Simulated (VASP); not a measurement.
# TeRh (P6_3mc) in VASP: a series of runs

Runs on TeRh. Level: PBEsol. Tasks: single point.

Program: VASP 6.6.1. These are calculated values, not measurements. Logs are shortened: lines on timing, memory, paths and dates and some standing lists are left out, and cuts for length are marked.

### Step 1. The cell of the first run

Symmetry: P6_3mc, No. 186, hexagonal system. The conventional cell has a = 3.990 Å, b = 3.990 Å, c = 5.660 Å, α = 90.00°, β = 90.00°, γ = 120.00°. Te (site symmetry 3m) has 6 Rh at 2.65 to 2.76 Å within 3.5 Å. Rh (site symmetry 3m) has 6 Te at 2.65 to 2.76 Å and 2 Rh at 2.83 Å within 3.5 Å.

### Step 2. Single point, PBEsol (all Te atoms moved -0.100 Å, as atom 1 along Cartesian [0 0 1])

INCAR

```
PREC = Accurate
ENCUT = 520
EDIFF = 1E-6
ISMEAR = 0
SIGMA = 0.15
LREAL = False
LASPH = True
NELM = 60
ALGO = Fast
ISIF = 2
LWAVE = False
LCHARG = False
GGA = PS
NBANDS = 29
```

KPOINTS

```
regular mesh
0
Gamma
  12 12 8
```

POSCAR

```
TeRh
1.0
    3.9899994106      0.0000000000      0.0000000000
   -1.9949997053      3.4554408507      0.0000000000
    0.0000000000      0.0000000000      5.6600000000
Te Rh
2 2
Direct
    0.3333333333      0.6666666667      0.2323321555
    0.6666666667      0.3333333333      0.7323321555
    0.0000000000      0.0000000000      0.0000000000
    0.0000000000      0.0000000000      0.5000000000
```

Potentials or basis: VASP PAW PBE potentials, release 64 (Te, Rh_pv).

Run with:

```console
$ cat potpaw_PBE.64/Te/POTCAR potpaw_PBE.64/Rh_pv/POTCAR > POTCAR
$ mpirun -np 1 vasp_std > vasp.out
```

OUTCAR:

```text
PREC = Accurate
   ENCUT = 520
   EDIFF = 1E-6
   ISMEAR = 0
   LREAL = False
   LASPH = True
   NELM = 60
   ISIF = 2
   GGA = PS

 ion  position               nearest neighbor table
   1  0.333  0.667  0.232-   3 2.65   3 2.65   3 2.65   4 2.76   4 2.76   4 2.76   2 3.65   2 3.65
                             2 3.65   2 3.65   2 3.65   2 3.65
   2  0.667  0.333  0.732-   4 2.65   4 2.65   4 2.65   3 2.76   3 2.76   3 2.76   1 3.65   1 3.65
                             1 3.65   1 3.65   1 3.65   1 3.65
   3  0.000  0.000  0.000-   1 2.65   1 2.65   1 2.65   2 2.76   2 2.76   2 2.76   4 2.83   4 2.83

   4  0.000  0.000  0.500-   2 2.65   2 2.65   2 2.65   1 2.76   1 2.76   1 2.76   3 2.83   3 2.83

  LATTYP: Found a hexagonal cell.
 ALAT       =     3.9899994106
 C/A-ratio  =     1.4185465755

  Lattice vectors:

 A1 = (   3.9899994106,   0.0000000000,   0.0000000000)
 A2 = (  -1.9949997053,   3.4554408507,   0.0000000000)
 A3 = (   0.0000000000,   0.0000000000,   5.6600000000)

Analysis of symmetry for initial positions (statically):
=====================================================================
 Subroutine PRICEL returns:
 Original cell was already a primitive cell.

 Routine SETGRP: Setting up the symmetry group for a
 hexagonal supercell.

 Subroutine GETGRP returns: Found 12 space group operations
 (whereof  6 operations were pure point group operations)
 out of a pool of 24 trial point group operations.

The static configuration has the point symmetry C_3v.
 The point group associated with its full space group is C_6v.

Analysis of symmetry for dynamics (positions and initial velocities):
=====================================================================
 Subroutine PRICEL returns:
 Original cell was already a primitive cell.

 Routine SETGRP: Setting up the symmetry group for a
 hexagonal supercell.

 Subroutine GETGRP returns: Found 12 space group operations
 (whereof  6 operations were pure point group operations)
 out of a pool of 24 trial point group operations.

The dynamic configuration has the point symmetry C_3v.
 The point group associated with its full space group is C_6v.

 Subroutine INISYM returns: Found 12 space group operations
 (whereof  6 operations are pure point group operations),
 and found     1 'primitive' translations

----------------------------------------------------------------------------------------

                                     Primitive cell

  volume of cell :      78.0356

  direct lattice vectors                    reciprocal lattice vectors
     3.989999411  0.000000000  0.000000000     0.250626603  0.144699337  0.000000000
    -1.994999705  3.455440851  0.000000000     0.000000000  0.289398674  0.000000000
     0.000000000  0.000000000  5.660000000     0.000000000  0.000000000  0.176678445

  length of vectors
     3.989999411  3.989999411  5.660000000     0.289398674  0.289398674  0.176678445

  position of ions in fractional coordinates (direct lattice)
     0.333333333  0.666666667  0.232332156
     0.666666667  0.333333333  0.732332156
     0.000000000  0.000000000  0.000000000
     0.000000000  0.000000000  0.500000000

  ion indices of the primitive-cell ions
   primitive index   ion index
                 1           1
                 2           2
                 3           3
                 4           4

----------------------------------------------------------------------------------------

 KPOINTS: regular mesh

Automatic generation of k-mesh.
 Grid dimensions read from file:
 generate k-points for:   12   12    8

 Generating k-lattice:

  Cartesian coordinates                     Fractional coordinates (reciprocal lattice)
     0.020885550  0.012058278  0.000000000     0.083333333  0.000000000  0.000000000
     0.000000000  0.024116556  0.000000000     0.000000000  0.083333333  0.000000000
     0.000000000  0.000000000  0.022084806     0.000000000  0.000000000  0.125000000

  Length of vectors
     0.024116556  0.024116556  0.022084806

  Shift w.r.t. Gamma in fractional coordinates (k-lattice)
     0.000000000  0.000000000  0.000000000

 Subroutine IBZKPT returns following result:
 ===========================================

 Found     95 irreducible k-points:

 Following reciprocal coordinates:
            Coordinates               Weight
  0.000000  0.000000  0.000000      1.000000
  0.083333  0.000000  0.000000      6.000000
  0.166667  0.000000  0.000000      6.000000
  0.250000  0.000000  0.000000      6.000000
  0.333333 -0.000000  0.000000      6.000000
  0.416667  0.000000  0.000000      6.000000
[... 16 lines left out ...]
  0.250000  0.000000  0.125000     12.000000
  0.333333 -0.000000  0.125000     12.000000
 [... further k-points ...]
   k-points           NKPTS =     95   k-points in BZ     NKDIM =     95   number of bands    NBANDS=     29
   number of dos      NEDOS =    301   number of ions     NIONS =      4
   total plane-waves  NPLWV =  37800
   dimension x,y,z NGX =    30 NGY =   30 NGZ =   42
   dimension x,y,z NGXF=    60 NGYF=   60 NGZF=   84
   ions per type =               2   2
   NGX,Y,Z   is equivalent  to a cutoff of  12.50, 12.50, 12.34 a.u.
   NGXF,Y,Z  is equivalent  to a cutoff of  25.00, 25.00, 24.67 a.u.
 SYSTEM =  unknown system
   PREC   = accura    normal or accurate (medium, high low for compatibility)
   ISTART =      0    job   : 0-new  1-cont  2-samecut
   ICHARG =      2    charge: 1-file 2-atom 10-const
   ISPIN  =      1    spin polarized calculation?
   LNONCOLLINEAR =      F non collinear calculations
   LSORBIT =      F    spin-orbit coupling
   LASPH  =      T    aspherical Exc in radial PAW
   ENCUT  =  520.0 eV  38.22 Ry    6.18 a.u.   7.42  7.42 10.52*2*pi/ulx,y,z
   NELM   =     60;   NELMIN=  2; NELMDL= -5     # of ELM steps
   EDIFF  = 0.1E-05   stopping-criterion for ELM
   LREAL  =      F    real-space projection
   EDIFFG = 0.1E-04   stopping-criterion for IOM
   NSW    =      0    number of steps for IOM
   IBRION =     -1    ionic relax: 0-MD 1-quasi-New 2-CG
   NFREE  =      0    steps in history (QN), initial steepest desc. (CG)
   ISIF   =      2    stress and relaxation
   ISYM   =      2    0-nonsym 1-usesym 2-fastsym
   POTIM  = 0.5000    time-step for ionic-motion
   TEBEG  =    0.0;   TEEND  =   0.0 temperature during run
   PSTRESS=    0.0 pullay stress
   NELECT =      42.0000    total number of electrons
   NUPDOWN=      -1.0000    fix difference up-down
   EMIN   =  10.00;   EMAX   =-10.00  energy-range for DOS
   EFERMI =   0.00;   METHOD = LEGACY
   ISMEAR =     0;   SIGMA  =   0.15  broadening in eV -4-tet -1-fermi 0-gaus
   EFERMI_NEDOS =   21; number of points for ismear=-14 and -15
   IALGO  =     68    algorithm
   IMIX   =      4    mixing-type and parameters
     AMIX     =   0.40;   BMIX     =  1.00
     AMIX_MAG =   1.60;   BMIX_MAG =  1.00
  volume/ion in A,a.u.               =      19.51       131.65
  Fermi-wavevector in a.u.,A,eV,Ry     =   1.331661  2.516474 24.127498  1.773321
  Thomas-Fermi vector in A             =   2.460655
   LORBIT       =      0    0 simple, 1 ext, 2 COOP (PROOUT), +10 PAW based schemes
   GGA     = PS    functional components
   LHFCALC =     F    Hartree Fock is set to
   AEXX    =    0.0000 exact exchange contribution
   IVDW    =     0    specifies the selected vdW correction
   LEPSILON=     F    determine dielectric tensor
   LRPA    =     F    only Hartree local field effects (RPA)
 non-spin polarized calculation
 RMM-DIIS sequential band-by-band and
 Gauss-broadening in eV      SIGMA  =   0.15
  energy-cutoff  :      520.00
  volume of cell :       78.04
 maximum number of plane-waves:      2124
 NGX is ok and might be reduce to    30
   NGX = 15   NGY = 15   NGZ = 21

 number of electron      42.0000023 magnetization

 Free energy of the ion-electron system (eV)
  ---------------------------------------------------
  ext. energy  EPLUGINS =         0.00000000
  ---------------------------------------------------
  free energy    TOTEN  =       -24.62028567 eV

  energy without entropy =      -24.58987931  energy(sigma->0) =      -24.60508249

 E-fermi :  10.4511     XC(G=0): -11.8325

 val. band max:       10.4468483566   @ k =   0.3333   0.0833   0.0000
 cond. band min:      10.4640967343   @ k =   0.3333   0.0833   0.5000
 fundamental gap:      0.0172483777
 Fermi energy:        10.4510594954

 k-point     1 :       0.0000    0.0000    0.0000
  band No.  band energies     occupation
      1     -35.9877      2.00000
      2     -35.8052      2.00000
      3     -35.8052      2.00000
      4     -35.7800      2.00000
      5     -35.7800      2.00000
      6     -35.7419      2.00000
[... 21 lines left out ...]
     28      15.8561      0.00000
     29      19.2826      0.00000

 k-point     2 :       0.0833    0.0000    0.0000
  band No.  band energies     occupation
      1     -35.9875      2.00000
      2     -35.8059      2.00000
      3     -35.8054      2.00000
      4     -35.7805      2.00000
      5     -35.7801      2.00000
      6     -35.7418      2.00000
[... 21 lines left out ...]
     28      16.2942      0.00000
     29      18.4048      0.00000

 k-point     3 :       0.1667    0.0000    0.0000
  band No.  band energies     occupation
      1     -35.9871      2.00000
      2     -35.8076      2.00000
      3     -35.8059      2.00000
      4     -35.7818      2.00000
      5     -35.7803      2.00000
      6     -35.7416      2.00000
[... 21 lines left out ...]
     28      17.1359      0.00000
     29      17.2732      0.00000

 k-point     4 :       0.2500    0.0000    0.0000
  band No.  band energies     occupation
      1     -35.9865      2.00000
      2     -35.8100      2.00000
      3     -35.8065      2.00000
      4     -35.7836      2.00000
      5     -35.7806      2.00000
      6     -35.7414      2.00000
[... 597 lines left out ...]
     28      17.2997      0.00000
     29      17.4229      0.00000

 k-point    23 :       0.2500    0.0000    0.1250
  band No.  band energies     occupation
      1     -35.9773      2.00000
      2     -35.8090      2.00000
      3     -35.8055      2.00000
      4     -35.7846      2.00000
      5     -35.7816      2.00000
      6     -35.7508      2.00000
[... 21 lines left out ...]
     28      17.1416      0.00000
     29      17.6211      0.00000

 k-point    24 :       0.3333   -0.0000    0.1250
  band No.  band energies     occupation
      1     -35.9767      2.00000
      2     -35.8114      2.00000
      3     -35.8061      2.00000
      4     -35.7864      2.00000
      5     -35.7819      2.00000
      6     -35.7506      2.00000
[... 21 lines left out ...]
     28      17.0508      0.00000
     29      18.2949      0.00000

 [... further k-points ...]

------------------------ aborting loop because EDIFF is reached ----------------------------------------

  FORCE on cell =-STRESS in cart. coord.  units (eV):
  Direction    XX          YY          ZZ          XY          YZ          ZX
  --------------------------------------------------------------------------------------
  -------------------------------------------------------------------------------------
  Total        0.3833998      0.3833998     -0.5392930      0.0000000      0.0000000      0.0000000
  in kB        7.8717212      7.8717212    -11.0724219      0.0000000      0.0000000      0.0000000
  external PRESSURE =       1.5570068 kB  Pullay stress =       0.0000000 kB

 VOLUME and BASIS-vectors are now :
 -----------------------------------------------------------------------------
  energy-cutoff  :      520.00
  volume of cell :       78.04
      direct lattice vectors                 reciprocal lattice vectors
     3.989999411  0.000000000  0.000000000     0.250626603  0.144699337  0.000000000
    -1.994999705  3.455440851  0.000000000     0.000000000  0.289398674  0.000000000
     0.000000000  0.000000000  5.660000000     0.000000000  0.000000000  0.176678445

 POSITION                                       TOTAL-FORCE (eV/Angst)
 -----------------------------------------------------------------------------------
     -0.00000      2.30363      1.31500         0.000000      0.000000      0.349395
      1.99500      1.15181      4.14500        -0.000000     -0.000000      0.349395
      0.00000      0.00000      0.00000         0.000000     -0.000000     -0.349395
      0.00000      0.00000      2.83000        -0.000000      0.000000     -0.349395
 -----------------------------------------------------------------------------------
    total drift:                               -0.000000      0.000000      0.000343

  FREE ENERGIE OF THE ION-ELECTRON SYSTEM (eV)
  ---------------------------------------------------
  free  energy   TOTEN  =       -24.6202856730 eV

  energy  without entropy=      -24.5898793056  energy(sigma->0) =      -24.60508249
```

It took 3.5 min on 1 thread of Oxide Virtual Turin-like, shared host; peak memory 0.28 GiB.

What came out:

```yaml
Free_energy: -24.6203 eV
Pressure: 0.2 GPa
Largest_force: 0.349 eV/Å
Band_gap_on_the_k_mesh: zero (bands 21 and 22 overlap by 2.80 eV)
```

Forces in eV/Å, atoms in the order of the input:
```
Te   0.000  0.000  0.349
Te   0.000  0.000  0.349
Rh   0.000  0.000 -0.349
Rh   0.000  0.000 -0.349
```

Levels at points of the mesh, in eV from the Fermi level:
| k point | band 17 | band 18 | band 19 | band 20 | band 21 | band 22 | band 23 | band 24 | band 25 | band 26 |
| --- | --- | --- | --- | --- | --- | --- | --- | --- | --- | --- |
| (0.00, 0.00, 0.00) | -1.37 | -1.37 | -0.91 | -0.91 | 0.42 | 0.89 | 2.45 | 3.07 | 3.07 | 4.55 |
| (0.50, 0.00, 0.00) | -2.28 | -2.04 | -1.68 | -1.33 | -1.30 | -0.34 | 1.94 | 3.19 | 4.06 | 4.80 |
| (0.00, 0.00, 0.50) | -2.54 | -2.54 | -1.37 | -1.37 | 1.71 | 1.71 | 1.71 | 1.71 | 4.88 | 4.88 |
| (0.50, 0.00, 0.50) | -2.02 | -2.02 | -1.87 | -1.87 | 0.23 | 0.23 | 1.43 | 1.43 | 3.61 | 3.61 |

Caveat: the cell differs from its parent crystal (all Te atoms moved -0.100 Å, as atom 1 along Cartesian [0 0 1]); the PAW data sets were made with another functional, which shifts forces and pressure a little; spin-orbit coupling is left out, which moves the levels of the heavy elements.

### Step 3. Single point, PBEsol (all Te atoms moved +0.050 Å, as atom 1 along Cartesian [0 0 1])

INCAR

```
SYSTEM = TeRh
PREC     = Accurate       ! precision mode
ENCUT    = 520            ! plane-wave cutoff, eV
EDIFF    = 1E-6           ! SCF threshold, eV
ISMEAR   = 0              ! smearing method
SIGMA    = 0.15           ! smearing width, eV
LREAL    = .False.        ! projectors in reciprocal space
LASPH    = .True.         ! aspherical terms in the spheres
NELM     = 100            ! most SCF steps
ALGO     = Fast           ! electronic algorithm
ISIF     = 2              ! what is computed and relaxed
LWAVE    = .False.        ! write WAVECAR
LCHARG   = .False.        ! write CHGCAR
GGA      = PS             ! functional
NBANDS   = 29             ! bands
```

KPOINTS

```
regular mesh
0
Gamma
  12 12 8
  0 0 0
```

POSCAR: that of step 2 with these lines changed.

```diff
@@ -8,4 +8,4 @@
 Direct
-    0.3333333333      0.6666666667      0.2323321555
-    0.6666666667      0.3333333333      0.7323321555
+    0.3333333333      0.6666666667      0.2588339223
+    0.6666666667      0.3333333333      0.7588339223
     0.0000000000      0.0000000000      0.0000000000
```

Potentials or basis: VASP PAW PBE potentials, release 64 (Te, Rh_pv).

Run with:

```console
$ cat potpaw_PBE.64/Te/POTCAR potpaw_PBE.64/Rh_pv/POTCAR > POTCAR
$ mpirun -np 1 vasp_std > vasp.out
```

Run time: 4.2 min. Hardware: 1 thread of Oxide Virtual Turin-like, shared host; peak memory 0.28 GiB.

Results (log left out):

* Free energy: -24.6465 eV
* Pressure: -0.2 GPa
* Largest force: 0.175 eV/Å
* Band gap on the k mesh: zero (bands 21 and 22 overlap by 2.79 eV)

Forces in eV/Å, atoms in the order of the input:
```
Te   0.000  0.000 -0.175
Te   0.000  0.000 -0.175
Rh   0.000  0.000  0.175
Rh   0.000  0.000  0.175
```

Stress tensor (GPa, compression positive):
```
 0.43  0.00  0.00
 0.00  0.43  0.00
 0.00  0.00 -1.34
```

Levels at points of the mesh, in eV from the Fermi level:
| k point | band 19 | band 20 | band 21 | band 22 | band 23 | band 24 |
| --- | --- | --- | --- | --- | --- | --- |
| (0.00, 0.00, 0.00) | -0.98 | -0.98 | 0.40 | 0.89 | 2.44 | 3.07 |
| (0.50, 0.00, 0.00) | -1.68 | -1.32 | -1.29 | -0.33 | 1.96 | 3.25 |
| (0.00, 0.00, 0.50) | -1.39 | -1.39 | 1.70 | 1.70 | 1.70 | 1.70 |
| (0.50, 0.00, 0.50) | -1.86 | -1.86 | 0.24 | 0.24 | 1.47 | 1.47 |

Caveat: the cell differs from its parent crystal (all Te atoms moved +0.050 Å, as atom 1 along Cartesian [0 0 1]); the PAW data sets were made with another functional, which shifts forces and pressure a little; spin-orbit coupling is left out, which moves the levels of the heavy elements.

### Step 4. Single point, PBEsol (all Te atoms moved +0.075 Å, as atom 1 along Cartesian [0 0 1])

INCAR

```
SYSTEM = TeRh
PREC = Accurate
ENCUT = 520
EDIFF = 1E-6
ISMEAR = 0
SIGMA = 0.15
LREAL = .FALSE.
LASPH = .TRUE.
NELM = 60
ALGO = Fast
ISIF = 2
LWAVE = .FALSE.
LCHARG = .FALSE.
GGA = PS
NBANDS = 29
```

KPOINTS

```
Automatic mesh
0
G
  12 12 8
  0 0 0
```

POSCAR: that of step 3 with these lines changed.

```diff
@@ -8,4 +8,4 @@
 Direct
-    0.3333333333      0.6666666667      0.2588339223
-    0.6666666667      0.3333333333      0.7588339223
+    0.3333333333      0.6666666667      0.2632508834
+    0.6666666667      0.3333333333      0.7632508834
     0.0000000000      0.0000000000      0.0000000000
```

Run with:

```console
$ cat potpaw_PBE.64/Te/POTCAR potpaw_PBE.64/Rh_pv/POTCAR > POTCAR
$ mpirun -np 1 vasp_std > vasp.out
```

Wall time 3.6 min (1 thread of Oxide Virtual Turin-like, shared host); peak memory 0.28 GiB.

The run converged. Its results:

```
Free energy            : -24.6356 eV
Pressure               : 0.0 GPa
Largest force          : 0.262 eV/Å
Band gap on the k mesh : zero (bands 21 and 22 overlap by 2.80 eV)
```

Forces in eV/Å, atoms in the order of the input:
```
Te   0.000  0.000 -0.262
Te   0.000  0.000 -0.262
Rh   0.000  0.000  0.262
Rh   0.000  0.000  0.262
```

Stress tensor (GPa, compression positive):
```
 0.58  0.00  0.00
 0.00  0.58  0.00
 0.00  0.00 -1.24
```

Levels at points of the mesh, in eV from the Fermi level:
| k point | band 19 | band 20 | band 21 | band 22 | band 23 | band 24 |
| --- | --- | --- | --- | --- | --- | --- |
| (0.00, 0.00, 0.00) | -0.95 | -0.95 | 0.41 | 0.89 | 2.44 | 3.07 |
| (0.50, 0.00, 0.00) | -1.68 | -1.32 | -1.29 | -0.34 | 1.95 | 3.22 |
| (0.00, 0.00, 0.50) | -1.38 | -1.38 | 1.70 | 1.70 | 1.70 | 1.70 |
| (0.50, 0.00, 0.50) | -1.87 | -1.87 | 0.24 | 0.24 | 1.45 | 1.45 |

Caveat: the cell differs from its parent crystal (all Te atoms moved +0.075 Å, as atom 1 along Cartesian [0 0 1]); the PAW data sets were made with another functional, which shifts forces and pressure a little; spin-orbit coupling is left out, which moves the levels of the heavy elements.

### Step 5. Summary

| cell | gap on the mesh (eV) | pressure (GPa) | largest force (eV/Å) |
| --- | --- | --- | --- |
| as given, atomic positions A | none | 0.2 | 0.35 |
| as given, atomic positions B | none | -0.2 | 0.17 |
| as given, atomic positions C | none | 0.0 | 0.26 |

Alike in all rows: task single point; level PBEsol; potentials or basis VASP PAW PBE potentials, release 64 (Te, Rh_pv); no spin polarisation; k mesh 12 × 12 × 8; cutoff (eV) 520; smearing gaussian 0.15 eV.

Caveats: the PAW data sets were made with another functional, which shifts forces and pressure a little; spin-orbit coupling is left out, which moves the levels of the heavy elements.

Total energies depend on the potentials used, so only differences within one code and one set of settings carry meaning.
